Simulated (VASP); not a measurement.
# MoPbO4 (Wulfenite): cell size against the level of theory, part 4 of 4

Aim: relax MoPbO4 (Wulfenite) at several levels and hold each cell against experiment. The start is a cell from a database of measured crystal structures.

VASP 6.6.1, plane waves and PAW; the level of theory is named at each step.

So far. Step 5 (Relaxation with r2SCAN + rVV10): It ends at 14.71 Å³/atom, -1.2 % from the start, with 0.03 GPa left. The conventional cell has a = 5.436 and c = 11.945 Å. Against plain r2SCAN, the dispersion term moves a by -0.4 % and c by -0.8 %. Step 6 (Relaxation with BLYP + D3(BJ)): It ends at 15.22 Å³/atom, +2.3 % from the start, with 0.05 GPa left. The conventional cell has a = 5.480 and c = 12.161 Å.

## Step 7: Relaxation with rev-vdW-DF2

This step: rev-vdW-DF2; plane waves and PAW (Mo_sv, Pb_d, O) (VASP 6.6.1).

rev-vdW-DF2 revises the exchange of vdW-DF2 for solids.

File INCAR:

```
SYSTEM = MoPbO4
PREC = Accurate
ENCUT = 560
EDIFF = 1E-06
NELM = 100
ISMEAR = -1
SIGMA = 0.05
LREAL = .FALSE.
ALGO = Normal
GGA = MK
AGGAC = 0
LUSE_VDW = .TRUE.
PARAM1 = 0.1234
PARAM2 = 0.711357
ZAB_VDW = -1.8867
LASPH = .TRUE.
NBANDS = 64
LORBIT = 11
LWAVE = .FALSE.
LCHARG = .FALSE.
KPAR = 8
IBRION = 2
NSW = 60
ISIF = 3
EDIFFG = -0.01
```

File POSCAR:

```
MoPbO4
1.0
   -5.4312000000      0.0000000000      0.0000000000
    0.0000000000      5.4312000000      0.0000000000
    2.7156000000     -2.7156000000     -6.0532500000
Mo Pb O
2 2 8
Direct
    0.2500000000      0.7500000000      0.5000000000
    0.5000000000      0.5000000000      0.0000000000
    0.7500000000      0.2500000000      0.5000000000
    0.0000000000      0.0000000000      0.0000000000
    0.0959000000      0.6945000000      0.6622000000
    0.4445000000      0.8163000000      0.1622000000
    0.5663000000      0.9677000000      0.6622000000
    0.7177000000      0.3459000000      0.1622000000
    0.6541000000      0.5555000000      0.8378000000
    0.3055000000      0.4337000000      0.3378000000
    0.1837000000      0.2823000000      0.8378000000
    0.0323000000      0.9041000000      0.3378000000
```

File KPOINTS:

```
Automatic mesh
0
Gamma
4 4 4
0 0 0
```

Potentials, in the order of the species: Mo_sv, Pb_d and O (PBE family, release 64).

Launch:

```
> mpirun -np 8 vasp_std
```

Log:

```text
[banner, memory and clock lines left out]
running    8 mpi-ranks, on    1 nodes
[...]
[... a notice as in an earlier step ...]

 [... a notice as in an earlier step ...]

 [... a notice as in an earlier step ...]

 LDA part: xc-table for (Slater+PW92), standard interpolation
 POSCAR, INCAR and KPOINTS ok, starting setup
[...]
entering main loop
       N       E                     dE             d eps       ncg     rms          rms(c)
DAV:   1     0.155413537720E+04    0.15541E+04   -0.55855E+04  1800   0.189E+03
DAV:   2     0.149459010674E+03   -0.14047E+04   -0.13387E+04  1976   0.552E+02
DAV:   3    -0.771140196141E+02   -0.22657E+03   -0.21916E+03  2248   0.229E+02
DAV:   4    -0.904628421857E+02   -0.13349E+02   -0.13262E+02  2392   0.598E+01
[...]
DAV:  13    -0.693609527137E+02    0.34141E-05   -0.91663E-05  2320   0.549E-02    0.227E-02
DAV:  14    -0.693609520912E+02    0.62253E-06   -0.28259E-05  2520   0.355E-02    0.679E-03
DAV:  15    -0.693609516607E+02    0.43043E-06   -0.20850E-06  1504   0.103E-02
   1 F= -.69360952E+02 E0= -.69360952E+02  d E =-.693610E+02
[... from here on, the cycles between the ionic steps are left out ...]
   2 F= -.69177530E+02 E0= -.69177530E+02  d E =0.183422E+00
   3 F= -.69395100E+02 E0= -.69395100E+02  d E =-.341486E-01
   4 F= -.69395111E+02 E0= -.69395111E+02  d E =-.341589E-01
   5 F= -.69395575E+02 E0= -.69395575E+02  d E =-.464394E-03
   6 F= -.69396093E+02 E0= -.69396093E+02  d E =-.982068E-03
   7 F= -.69395809E+02 E0= -.69395809E+02  d E =-.698304E-03
   8 F= -.69396194E+02 E0= -.69396194E+02  d E =-.108356E-02
   9 F= -.69396652E+02 E0= -.69396652E+02  d E =-.458278E-03
  10 F= -.69397100E+02 E0= -.69397100E+02  d E =-.906015E-03
  11 F= -.69397555E+02 E0= -.69397555E+02  d E =-.136040E-02
  12 F= -.69397571E+02 E0= -.69397571E+02  d E =-.137675E-02
  13 F= -.69397717E+02 E0= -.69397717E+02  d E =-.146154E-03
 trial-energy change:   -0.000146  1 .order   -0.000128   -0.000257    0.000001
 step:   2.3156(harm=  2.3118)  dis= 0.00164  next Energy=   -69.397717 (dE=-0.146E-03)
 reached required accuracy - stopping structural energy minimisation
```

Run time: 23 min. Hardware: 8 MPI ranks of AMD EPYC 7R43, shared host; peak memory 7 GiB; 3 h of CPU time.

Parts of OUTCAR (step 7):

```text
  Total        0.0429992      0.0429992      0.0320959      0.0000000      0.0000000      0.0000000
  in kB        0.3820348      0.3820348      0.2851627      0.0000004      0.0000000      0.0000000
  external PRESSURE =       0.3497441 kB  Pullay stress =       0.0000000 kB

 POSITION                                       TOTAL-FORCE (eV/Angst)
 -----------------------------------------------------------------------------------
      0.00000      2.73052     -3.02334         0.000000      0.000000      0.000000
     -2.73052      2.73052      0.00000         0.000000      0.000000      0.000000
     -2.73052      0.00000     -3.02334         0.000000      0.000000      0.000000
     -0.00000      0.00000     -0.00000         0.000000      0.000000      0.000000
      1.27928      1.96569     -4.01075         0.003668     -0.002615     -0.002986
     -1.96569      4.00980     -0.98741         0.002615      0.003668     -0.002986
     -1.27928      3.49536     -4.01075        -0.003668      0.002615     -0.002986
     -3.49536      1.45124     -0.98741        -0.002615     -0.003668     -0.002986
     -1.27928      0.76483     -5.05926        -0.003668      0.002615      0.002986
     -0.76483      1.45124     -2.03593        -0.002615     -0.003668      0.002986
      1.27928     -0.76483     -5.05926         0.003668     -0.002615      0.002986
      0.76483      4.00980     -2.03593         0.002615      0.003668      0.002986
 -----------------------------------------------------------------------------------
    total drift:                               -0.000000      0.000000      0.000000

  FREE ENERGIE OF THE ION-ELECTRON SYSTEM (eV)
  ---------------------------------------------------
  free  energy   TOTEN  =       -69.3977170198 eV

  energy  without entropy=      -69.3977170198  energy(sigma->0) =      -69.39771702

[... 2 parts as in an earlier step ...]

[... 2 further parts left out ...]
[key lines of the parts left out:]
E-fermi :   4.6820
```

It ends at 15.03 Å³/atom, +1.0 % from the start, with 0.03 GPa left. The conventional cell has a = 5.461 and c = 12.093 Å.

## Step 8: The cells as a table

This step: relaxed cells at several levels; plane waves and PAW (VASP 6.6.1).

Derived from the runs above.

Lengths are those of the conventional cell; cost is the wall time of each run, as given at its step, times its ranks, without the set-up around it. Results by level, by row:

| level | volume (Å³/atom) | change from the start (%) | a (Å) | c (Å) | cost (core minutes) |
| --- | --- | --- | --- | --- | --- |
| LDA | 14.07 | -5.4 | 5.381 | 11.67 | 70.1 |
| PBEsol | 14.7 | -1.2 | 5.432 | 11.96 | 53.2 |
| r2SCAN | 14.95 | 0.5 | 5.46 | 12.04 | 180 |
| r2SCAN + rVV10 | 14.71 | -1.2 | 5.436 | 11.95 | 290 |
| BLYP + D3(BJ) | 15.22 | 2.3 | 5.48 | 12.16 | 114 |
| rev-vdW-DF2 | 15.03 | 1 | 5.461 | 12.09 | 183 |

## Step 9: What came out

```json
{
  "volume, LDA": "14.07 Å³/atom",
  "volume, PBEsol": "14.70 Å³/atom",
  "volume, r2SCAN": "14.95 Å³/atom",
  "volume, r2SCAN + rVV10": "14.71 Å³/atom",
  "volume, BLYP + D3(BJ)": "15.22 Å³/atom",
  "volume, rev-vdW-DF2": "15.03 Å³/atom"
}
```

**Reading.** For MoPbO4 (Wulfenite) the levels give volumes between 14.07 Å³/atom (LDA) and 15.22 Å³/atom (BLYP + D3(BJ)), a spread of 8.1 %, while the cost of the finished runs spans a factor of 5.5. Within 1 % of experiment on every length: r2SCAN, BLYP + D3(BJ) and rev-vdW-DF2. The nearest, rev-vdW-DF2, took 1.6 times the core time of BLYP + D3(BJ) and lowers the largest miss from 0.84 to 0.48 %. Thermal and zero-point expansion, often some tenths of a per cent in length, bear on this order: with the measured lengths lowered by an assumed 0.4 % the nearest becomes r2SCAN. The costs hold the number of ionic steps as well as the price of the functional. Adding rVV10 to r2SCAN changes the volume by -1.7 % (a by -0.4 % and c by -0.8 %). Within 0.02 Å all end in space group I4_1/a; the runs can't lower the symmetry of the start. Spin-orbit coupling is left out. Each is a single relaxation on the plane waves of the start cell, so larger changes of volume carry a basis-set error that was not tested here.

Calculation against experiment:

| quantity | measured | LDA | PBEsol | r2SCAN | r2SCAN + rVV10 | BLYP + D3(BJ) | rev-vdW-DF2 |
| --- | --- | --- | --- | --- | --- | --- | --- |
| lattice constant a (Å) | 5.4347 | 5.381 (-1.0 %) | 5.432 (-0.1 %) | 5.460 (+0.5 %) | 5.436 (+0.0 %) | 5.480 (+0.8 %) | 5.461 (+0.5 %) |
| lattice constant c (Å) | 12.1085 | 11.666 (-3.7 %) | 11.955 (-1.3 %) | 12.039 (-0.6 %) | 11.945 (-1.3 %) | 12.161 (+0.4 %) | 12.093 (-0.1 %) |

Measured values from pmc:11035673 (2024).

Verdict: For the lattice constant a, of the levels listed nearest comes r2SCAN + rVV10 (+0.0 %, good agreement) and farthest LDA (-1.0 %, fair agreement). For the lattice constant c, of the levels listed nearest comes rev-vdW-DF2 (-0.1 %, good agreement) and farthest LDA (-3.7 %, a clear miss). The grades are ours: good and fair within 0.7 and 1.5 % for the lattice constant a and 0.8 and 2 % for the lattice constant c. Zero-point motion and thermal expansion (measured at up to 293 K) are not in the computed lattice constants.

[Lines on the potential files, build, host, timing and source positions are cut from VASP's logs without a mark.]

[Logs are printed without paths, hosts, clocks, repeated set-up lines and the standing remarks that a program may print on its own settings, such as how far it seeks lower states.]

[Hosts, paths, dates, database ids (printed as entryN), source tags and the programs' standing remarks are cut or masked in the printed files.]

[A measured line is paired with the nearest computed mode of its activity, which favours agreement.]

[In band tables of VASP the shares of atoms and orbitals are scaled to a sum of 1 inside the atoms' spheres.]
